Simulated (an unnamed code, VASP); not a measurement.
# HfO2 in two plane-wave programs

Wanted: the spread between two codes on one cell, functional and k mesh. The cell is taken from a series of runs on this material, whose earlier steps may have relaxed, scaled, displaced or heated it; both programs get it as it stands.

Program: the unnamed code. Level of theory: plane waves, with VASP 6.6.1 beside it; LDA. Results are calculated unless marked as measured.

## (1) The starting structure

The structure is tetragonal, space group P4_2/mnm (No. 136). The conventional cell has a = 4.814 Å, b = 4.814 Å, c = 3.205 Å, α = 90.00°, β = 90.00°, γ = 90.00°. Hf has 6 O at 2.08 Å nearest. O has 3 Hf at 2.08 Å nearest. Farther neighbours and most contacts between anions are not listed.

Structure file:

```xyz
6
Lattice="4.8135 0.0000 0.0000 0.0000 4.8135 0.0000 0.0000 0.0000 3.2054" Properties=species:S:1:pos:R:3 pbc="T T T"
Hf    0.0000    0.0000    0.0000
Hf    2.4068    2.4068    1.6027
O     0.9384    3.8751    1.6027
O     1.4683    1.4683    0.0000
O     3.3452    3.3452    0.0000
O     3.8751    0.9384    1.6027
```

## (2) VASP: dielectric response, LDA

The response to a field tests empty states and converges slowly with the mesh.

Lines of VASP's logs that name or quote its potential files are left out.

INCAR

```
SYSTEM = HfO2
PREC = Accurate
ENCUT = 520
EDIFF = 1E-08
NELM = 120
ISMEAR = 0
SIGMA = 0.01
LREAL = .FALSE.
ALGO = Normal
GGA = PW92
NBANDS = 28
LASPH = .TRUE.
LORBIT = 11
LWAVE = .FALSE.
LCHARG = .FALSE.
ISIF = 2
LEPSILON = .TRUE.
GGA_COMPAT = .FALSE.
EFERMI = MIDGAP
KPAR = 2
```

POSCAR

```
HfO2
1.0
    4.8135329900      0.0000000000      0.0000000000
    0.0000000000      4.8135329900      0.0000000000
    0.0000000000      0.0000000000      3.2054154100
Hf O
2 4
Direct
    0.0000000000      0.0000000000      0.0000000000
    0.5000000000      0.5000000000      0.5000000000
    0.1949551200      0.8050448800      0.5000000000
    0.3050448800      0.3050448800      0.0000000000
    0.6949551200      0.6949551200      0.0000000000
    0.8050448800      0.1949551200      0.5000000000
```

KPOINTS

```
Automatic mesh
0
Gamma
4 4 6
0 0 0
```

The projector-augmented-wave data sets are Hf_pv and O (LDA family, release 64).

The run is started by

```bash
> mpirun -np 2 vasp_std
```

Numbers of over 12 decimals in the logs are rounded to 6 here.

The log of the run:

```text
[banner, memory and clock lines left out]
running    2 mpi-ranks, on    1 nodes
 distrk:  each k-point on    1 cores,    2 groups
 distr:  one band on    1 cores,    1 groups

 POSCAR found type information on POSCAR HfO
 POSCAR found :  2 types and       6 ions
|                                                                             |
|               ----> ADVICE to this user running VASP <----                  |
|                                                                             |
|     You enforced a specific xc type in the INCAR file but a different       |
|     [... a line on the potential file left out ...]
|     I HOPE YOU KNOW WHAT YOU ARE DOING!                                     |
|                                                                             |

 LDA part: xc-table for (Slater(with rela. corr.)+PW92), standard interpolation
 POSCAR, INCAR and KPOINTS ok, starting setup
 FFT: planning ... GRIDC
 FFT: planning ... GRID_SOFT
 FFT: planning ... GRID
 WAVECAR not read
 entering main loop
       N       E                     dE             d eps       ncg     rms          rms(c)
DAV:   1     0.256625893098E+03    0.25663E+03   -0.25217E+04  1344   0.154E+03
DAV:   2    -0.622577374616E+02   -0.31888E+03   -0.31090E+03  1764   0.377E+02
DAV:   3    -0.765652502357E+02   -0.14308E+02   -0.14256E+02  1568   0.751E+01
DAV:   4    -0.767357289061E+02   -0.17048E+00   -0.17031E+00  1808   0.902E+00
DAV:   5    -0.767374127179E+02   -0.16838E-02   -0.16835E-02  1652   0.821E-01    0.847E+01
DAV:   6    -0.664050751589E+02    0.10332E+02   -0.57079E+01  1488   0.417E+01    0.719E+01
DAV:   7    -0.660985671047E+02    0.30651E+00   -0.28986E+00  1552   0.113E+01    0.409E+01
DAV:   8    -0.660321512199E+02    0.66416E-01   -0.23848E-01  1484   0.376E+00    0.768E+00
DAV:   9    -0.660151108624E+02    0.17040E-01   -0.72501E-02  1456   0.187E+00    0.319E+00
DAV:  10    -0.660138984270E+02    0.12124E-02   -0.55044E-03  1648   0.485E-01    0.181E-01
DAV:  11    -0.660139250330E+02   -0.26606E-04   -0.31007E-04  1628   0.118E-01    0.938E-02
DAV:  12    -0.660139250936E+02   -0.60618E-07   -0.22303E-05  1632   0.272E-02    0.422E-02
DAV:  13    -0.660139249322E+02    0.16143E-06   -0.14837E-06  1680   0.762E-03    0.536E-03
DAV:  14    -0.660139249217E+02    0.10459E-07   -0.11660E-07  1624   0.188E-03    0.202E-03
DAV:  15    -0.660139249221E+02   -0.40700E-09   -0.12045E-08   832   0.667E-04
   1 F= -.66013925E+02 E0= -.66013925E+02  d E =0.000000E+00
 Linear response reoptimize wavefunctions to high precision
DAV:   1    -0.660139249218E+02    0.26967E-09   -0.15961E-09   832   0.277E-04
DAV:   2    -0.660139249220E+02   -0.13051E-09   -0.25191E-10   728   0.102E-04
DAV:   3    -0.660139249217E+02    0.22601E-09   -0.44338E-11   732   0.441E-05
 Linear response G [H, r] |phi>, progress :
  Direction:   1
       N       E                     dE             d eps       ncg     rms
RMM:   1    -0.183918476177E+03   -0.18392E+03    0.13484E+03  1993   0.228E+02
RMM:   2    -0.177947760324E+03    0.59707E+01   -0.73114E+01  2115   0.394E+01
RMM:   3    -0.178778643298E+03   -0.83088E+00   -0.62903E+00  2588   0.730E+00
RMM:   4    -0.178752765839E+03    0.25877E-01   -0.25051E-01  2711   0.155E+00
RMM:   5    -0.178753530931E+03   -0.76509E-03   -0.22060E-02  2684   0.373E-01
RMM:   6    -0.178753647843E+03   -0.11691E-03   -0.15615E-03  2762   0.848E-02
RMM:   7    -0.178753653169E+03   -0.53267E-05   -0.38409E-04  2647   0.205E-02
RMM:   8    -0.178753655366E+03   -0.21969E-05   -0.24316E-04  2713   0.564E-03
RMM:   9    -0.178753655200E+03    0.16675E-06   -0.37045E-05  2319   0.195E-03
RMM:  10    -0.178753655414E+03   -0.21396E-06    0.21373E-05  2174   0.984E-04
RMM:  11    -0.178753655309E+03    0.10423E-06   -0.58157E-05  1964   0.758E-04
RMM:  12    -0.178753655505E+03   -0.19549E-06   -0.68778E-05  1522   0.688E-04
RMM:  13    -0.178753655596E+03   -0.91627E-07   -0.35433E-05  1332   0.677E-04
RMM:  14    -0.178753655525E+03    0.71082E-07   -0.61165E-05  1289   0.674E-04
RMM:  15    -0.178753655650E+03   -0.12471E-06   -0.76806E-05  1275   0.676E-04
 Linear response G [H, r] |phi>, progress :
  Direction:   2
       N       E                     dE             d eps       ncg     rms
RMM:   1    -0.184979187610E+03   -0.18498E+03    0.13250E+03  2010   0.226E+02
RMM:   2    -0.176975258370E+03    0.80039E+01   -0.71424E+01  2109   0.395E+01
RMM:   3    -0.177910133213E+03   -0.93487E+00   -0.57547E+00  2557   0.725E+00
RMM:   4    -0.177913254847E+03   -0.31216E-02   -0.32473E-01  2705   0.163E+00
RMM:   5    -0.177912581774E+03    0.67307E-03   -0.21485E-02  2689   0.397E-01
RMM:   6    -0.177912831820E+03   -0.25005E-03   -0.17225E-03  2730   0.922E-02
RMM:   7    -0.177912846497E+03   -0.14677E-04   -0.37890E-04  2659   0.259E-02
[...]
RMM:  12    -0.177912847802E+03   -0.47577E-06   -0.14968E-04  1557   0.789E-04
RMM:  13    -0.177912847726E+03    0.75802E-07   -0.23510E-04  1380   0.774E-04
RMM:  14    -0.177912848011E+03   -0.28496E-06   -0.24323E-04  1293   0.763E-04
RMM:  15    -0.177912847683E+03    0.32884E-06   -0.27200E-04  1276   0.762E-04
 Linear response G [H, r] |phi>, progress :
  Direction:   3
       N       E                     dE             d eps       ncg     rms
[...]
RMM:   7    -0.740679298847E+00   -0.19219E-07   -0.50623E-08  1655   0.392E-04
RMM:   8    -0.740679301185E+00   -0.23381E-08   -0.96296E-10  1334   0.143E-04
 change of polarisation eV/A/(eV/A) component  2 :    -0.062     1.481    -0.029
 dielectric tensor                  component  2 :    -0.151     4.609    -0.071
 Linear response to external field (no local field effect), progress :
  Direction:   3
       N       E                     dE             d eps       ncg     rms          rms(c)
RMM:   1    -0.869159541296E+00   -0.86916E+00   -0.36748E+00  2514   0.481E+00
RMM:   2    -0.893063136068E+00   -0.23904E-01   -0.38097E-02  2205   0.871E-01
RMM:   3    -0.893975279422E+00   -0.91214E-03   -0.15441E-03  2172   0.114E-01
RMM:   4    -0.894024832050E+00   -0.49553E-04   -0.82156E-05  2287   0.242E-02
RMM:   5    -0.894028180216E+00   -0.33482E-05   -0.71153E-06  2197   0.560E-03
RMM:   6    -0.894028516806E+00   -0.33659E-06   -0.60854E-07  1980   0.136E-03
RMM:   7    -0.894028543375E+00   -0.26569E-07   -0.74657E-08  1528   0.404E-04
RMM:   8    -0.894028545830E+00   -0.24546E-08   -0.70136E-09  1157   0.141E-04
 change of polarisation eV/A/(eV/A) component  3 :    -0.146    -0.029     1.788
 dielectric tensor                  component  3 :    -0.355    -0.071     5.356
 Linear response to external field, progress :
  Direction:   1
       N       E                     dE             d eps       ncg     rms          rms(c)
RMM:   1    -0.748670944183E+00   -0.74867E+00   -0.30609E+00  3949   0.462E+00
RMM:   2    -0.769501032420E+00   -0.20830E-01   -0.31131E-02  3360   0.827E-01    0.253E+00
RMM:   3    -0.746544824233E+00    0.22956E-01   -0.39972E-02  3213   0.107E+00    0.126E+00
RMM:   4    -0.754145907546E+00   -0.76011E-02   -0.15908E-02  3389   0.773E-01    0.341E-01
RMM:   5    -0.760082188186E+00   -0.59363E-02   -0.12563E-03  3519   0.194E-01    0.213E-01
RMM:   6    -0.764543951080E+00   -0.44618E-02   -0.31975E-04  3295   0.110E-01    0.420E-02
RMM:   7    -0.764882836734E+00   -0.33889E-03   -0.72976E-05  3335   0.415E-02    0.301E-02
RMM:   8    -0.764880266697E+00    0.25700E-05   -0.27253E-06  3560   0.910E-03    0.117E-02
RMM:   9    -0.764898593623E+00   -0.18327E-04    0.12569E-06  3435   0.520E-03    0.390E-03
RMM:  10    -0.764911941949E+00   -0.13348E-04   -0.72665E-08  3559   0.120E-03    0.894E-04
RMM:  11    -0.764911625923E+00    0.31603E-06    0.64343E-07  3389   0.657E-04    0.784E-04
RMM:  12    -0.764912573520E+00   -0.94760E-06   -0.31219E-07  3374   0.470E-04    0.310E-04
RMM:  13    -0.764912636015E+00   -0.62495E-07   -0.43220E-07  3217   0.261E-04    0.127E-04
RMM:  14    -0.764912834449E+00   -0.19843E-06   -0.21636E-07  2041   0.837E-05    0.240E-05
RMM:  15    -0.764912751936E+00    0.82514E-07   -0.34284E-08  1219   0.654E-05    0.430E-05
RMM:  16    -0.764912767292E+00   -0.15356E-07    0.27392E-08  1277   0.708E-05    0.546E-06
 change of polarisation eV/A/(eV/A) component  1 :     1.466    -0.061    -0.103
 dielectric tensor                  component  1 :     4.571    -0.148    -0.252
 Linear response to external field, progress :
  Direction:   2
       N       E                     dE             d eps       ncg     rms          rms(c)
RMM:   1    -0.748670909796E+00   -0.74867E+00   -0.30609E+00  3949   0.462E+00
RMM:   2    -0.769502382326E+00   -0.20831E-01   -0.31102E-02  3360   0.827E-01    0.253E+00
RMM:   3    -0.746544746488E+00    0.22958E-01   -0.39973E-02  3213   0.107E+00    0.126E+00
RMM:   4    -0.754145393483E+00   -0.76006E-02   -0.15908E-02  3388   0.773E-01    0.341E-01
RMM:   5    -0.760082042931E+00   -0.59366E-02   -0.12563E-03  3518   0.194E-01    0.213E-01
RMM:   6    -0.764543976973E+00   -0.44619E-02   -0.31975E-04  3293   0.110E-01    0.420E-02
RMM:   7    -0.764882818083E+00   -0.33884E-03   -0.73075E-05  3339   0.415E-02    0.301E-02
RMM:   8    -0.764880227441E+00    0.25906E-05   -0.27377E-06  3559   0.910E-03    0.117E-02
RMM:   9    -0.764898556119E+00   -0.18329E-04    0.12543E-06  3437   0.520E-03    0.390E-03
RMM:  10    -0.764911901230E+00   -0.13345E-04   -0.15263E-07  3562   0.120E-03    0.895E-04
RMM:  11    -0.764911600358E+00    0.30087E-06    0.37195E-07  3378   0.659E-04    0.784E-04
RMM:  12    -0.764912603520E+00   -0.10032E-05   -0.11901E-06  3377   0.471E-04    0.310E-04
RMM:  13    -0.764912650211E+00   -0.46691E-07   -0.43833E-07  3210   0.263E-04    0.127E-04
RMM:  14    -0.764912812892E+00   -0.16268E-06   -0.67999E-08  2022   0.851E-05    0.242E-05
RMM:  15    -0.764912710342E+00    0.10255E-06    0.42452E-09  1243   0.672E-05    0.439E-05
RMM:  16    -0.764912739605E+00   -0.29262E-07   -0.44350E-08  1336   0.729E-05    0.497E-06
 change of polarisation eV/A/(eV/A) component  2 :    -0.061     1.466    -0.087
 dielectric tensor                  component  2 :    -0.148     4.571    -0.213
 Linear response to external field, progress :
  Direction:   3
       N       E                     dE             d eps       ncg     rms          rms(c)
RMM:   1    -0.869159541296E+00   -0.86916E+00   -0.36748E+00  2514   0.481E+00
RMM:   2    -0.893064282405E+00   -0.23905E-01   -0.38109E-02  2208   0.871E-01    0.260E+00
RMM:   3    -0.874115971850E+00    0.18948E-01   -0.15874E-02  2051   0.772E-01    0.144E+00
RMM:   4    -0.891745047676E+00   -0.17629E-01   -0.20608E-02  2220   0.878E-01    0.246E-01
RMM:   5    -0.893463267149E+00   -0.17182E-02   -0.42936E-04  2150   0.115E-01    0.205E-01
RMM:   6    -0.896352347646E+00   -0.28891E-02   -0.10436E-04  2084   0.700E-02    0.184E-02
RMM:   7    -0.896351795676E+00    0.55197E-06   -0.63801E-06  2261   0.145E-02    0.892E-03
RMM:   8    -0.896429059760E+00   -0.77264E-04   -0.13985E-06  2127   0.726E-03    0.130E-02
RMM:   9    -0.896397600952E+00    0.31459E-04   -0.47246E-07  2139   0.419E-03    0.142E-03
RMM:  10    -0.896397870880E+00   -0.26993E-06    0.51373E-08  2167   0.863E-04    0.182E-04
RMM:  11    -0.896401889865E+00   -0.40190E-05   -0.14190E-07  2113   0.296E-04    0.144E-04
RMM:  12    -0.896402881800E+00   -0.99193E-06   -0.29858E-07  1624   0.122E-04    0.329E-05
RMM:  13    -0.896402996406E+00   -0.11461E-06   -0.28658E-07   880   0.728E-05    0.329E-05
RMM:  14    -0.896403030968E+00   -0.34563E-07   -0.13872E-08   739   0.689E-05    0.471E-06
 change of polarisation eV/A/(eV/A) component  3 :    -0.144    -0.029     1.716
 dielectric tensor                  component  3 :    -0.351    -0.070     5.180
 Born effective charges drift removed
```

Parts of OUTCAR (step 2):

```text
ion  position               nearest neighbor table
   1  0.000  0.000  0.000-   4 2.08   5 2.08   3 2.08   6 2.08   3 2.08   6 2.08   2 3.76   2 3.76
                             2 3.76   2 3.76   2 3.76   2 3.76   2 3.76   2 3.76
   2  0.500  0.500  0.500-   3 2.08   6 2.08   5 2.08   4 2.08   4 2.08   5 2.08   1 3.76   1 3.76
                             1 3.76   1 3.76   1 3.76   1 3.76   1 3.76   1 3.76
   3  0.195  0.805  0.500-   2 2.08   1 2.08   1 2.08
   4  0.305  0.305  0.000-   1 2.08   2 2.08   2 2.08
   5  0.695  0.695  0.000-   1 2.08   2 2.08   2 2.08
   6  0.805  0.195  0.500-   2 2.08   1 2.08   1 2.08

  LATTYP: Found a simple tetragonal cell.
 ALAT       =     4.8135329900
 C/A-ratio  =     0.6659174076

 Subroutine GETGRP returns: Found 16 space group operations
 (whereof  8 operations were pure point group operations)

The static configuration has the point symmetry D_2h.
 The point group associated with its full space group is D_4h.

 Found     24 irreducible k-points:

   k-points           NKPTS =     24   k-points in BZ     NKDIM =     24   number of bands    NBANDS=     28

   dimension x,y,z NGX =    36 NGY =   36 NGZ =   24
   dimension x,y,z NGXF=    72 NGYF=   72 NGZF=   48

   ENCUT  =  520.0 eV  38.22 Ry    6.18 a.u.   8.95  8.95  5.96*2*pi/ulx,y,z

   NELECT =      44.0000    total number of electrons

 k-points in reciprocal lattice and weights: Automatic mesh
   0.00000000  0.00000000  0.00000000       0.010
   0.25000000  0.00000000  0.00000000       0.042
   0.50000000  0.00000000  0.00000000       0.021
   0.25000000  0.25000000  0.00000000       0.042
   0.50000000  0.25000000  0.00000000       0.042
   0.50000000  0.50000000  0.00000000       0.010
   0.00000000  0.00000000  0.16666667       0.021
   0.25000000  0.00000000  0.16666667       0.083
   0.50000000  0.00000000  0.16666667       0.042
[...]
0.50000000  0.25000000  0.50000000       0.042
   0.50000000  0.50000000  0.50000000       0.010

 average (electrostatic) potential at core
       1 -38.8664       2 -38.8664       3 -72.2966       4 -72.2966       5 -72.2966
       6 -72.2966

  Total       -2.5966768     -2.5966768     -3.4069854     -0.0000000      0.0000000      0.0000000
  in kB      -56.0165377    -56.0165377    -73.4968332     -0.0000000      0.0000000      0.0000000
  external PRESSURE =     -61.8433029 kB  Pullay stress =       0.0000000 kB

  energy-cutoff  :      520.00
  volume of cell :       74.27
      direct lattice vectors                 reciprocal lattice vectors
     4.813532990  0.000000000  0.000000000     0.207747615  0.000000000  0.000000000
     0.000000000  4.813532990  0.000000000     0.000000000  0.207747615  0.000000000
     0.000000000  0.000000000  3.205415410     0.000000000  0.000000000  0.311972045

 POSITION                                       TOTAL-FORCE (eV/Angst)
 -----------------------------------------------------------------------------------
      0.00000      0.00000      0.00000         0.000000      0.000000      0.000000
      2.40677      2.40677      1.60271         0.000000      0.000000      0.000000
      0.93842      3.87511      1.60271        -0.057837      0.057837     -0.000000
      1.46834      1.46834      0.00000         0.057837      0.057837     -0.000000
      3.34519      3.34519      0.00000        -0.057837     -0.057837      0.000000
      3.87511      0.93842      1.60271         0.057837     -0.057837      0.000000
 -----------------------------------------------------------------------------------
    total drift:                                0.000000     -0.000000     -0.000000

 MACROSCOPIC STATIC DIELECTRIC TENSOR (including local field effects in DFT)
 ------------------------------------------------------
           4.570772     0.000000     0.000000
           0.000000     4.570772     0.000000
           0.000000     0.000000     5.180233
 ------------------------------------------------------

 PIEZOELECTRIC TENSOR (including local field effects)  for field in x, y, z        (C/m^2)
          XX          YY          ZZ          XY          YZ          ZX
  --------------------------------------------------------------------------------
  x     0.00000     0.00000     0.00000     0.00000     0.00000     0.00000
  y     0.00000     0.00000     0.00000     0.00000     0.00000     0.00000
  z     0.00000     0.00000     0.00000     0.00000     0.00000     0.00000

 BORN EFFECTIVE CHARGES (including local field effects) (in |e|, cummulative output)
 ---------------------------------------------------------------------------------
 ion    1
    1     5.33219     0.62544     0.00000
    2     0.62544     5.33219     0.00000
    3     0.00000     0.00000     6.25094
 ion    2
    1     5.33219    -0.62544     0.00000
    2    -0.62544     5.33219     0.00000
    3     0.00000     0.00000     6.25094
 ion    3
    1    -2.66610     1.33381     0.00000
    2     1.33381    -2.66610     0.00000
    3     0.00000     0.00000    -3.12547
 ion    4
    1    -2.66610    -1.33381     0.00000
    2    -1.33381    -2.66610     0.00000
    3     0.00000     0.00000    -3.12547
 ion    5
    1    -2.66610    -1.33381     0.00000
    2    -1.33381    -2.66610     0.00000
    3     0.00000     0.00000    -3.12547
 ion    6
    1    -2.66610     1.33381     0.00000
    2     1.33381    -2.66610     0.00000
    3     0.00000     0.00000    -3.12547
```

Harder data sets than Hf_pv exist (the GW ones), and pressures, volumes and forces can shift noticeably with them.

(Continued in part 2 of 2.)

[Lines on the potential files, build, host, timing and source positions are cut from VASP's logs without a mark.]

[Logs are printed without paths, hosts, clocks, repeated set-up lines and the standing remarks that a program may print on its own settings, such as how far it seeks lower states.]

[Hosts, paths, dates, database ids (printed as entryN), source tags and the programs' standing remarks are cut or masked in the printed files.]

[VASP runs that did not converge can be left out without a line of their own.]
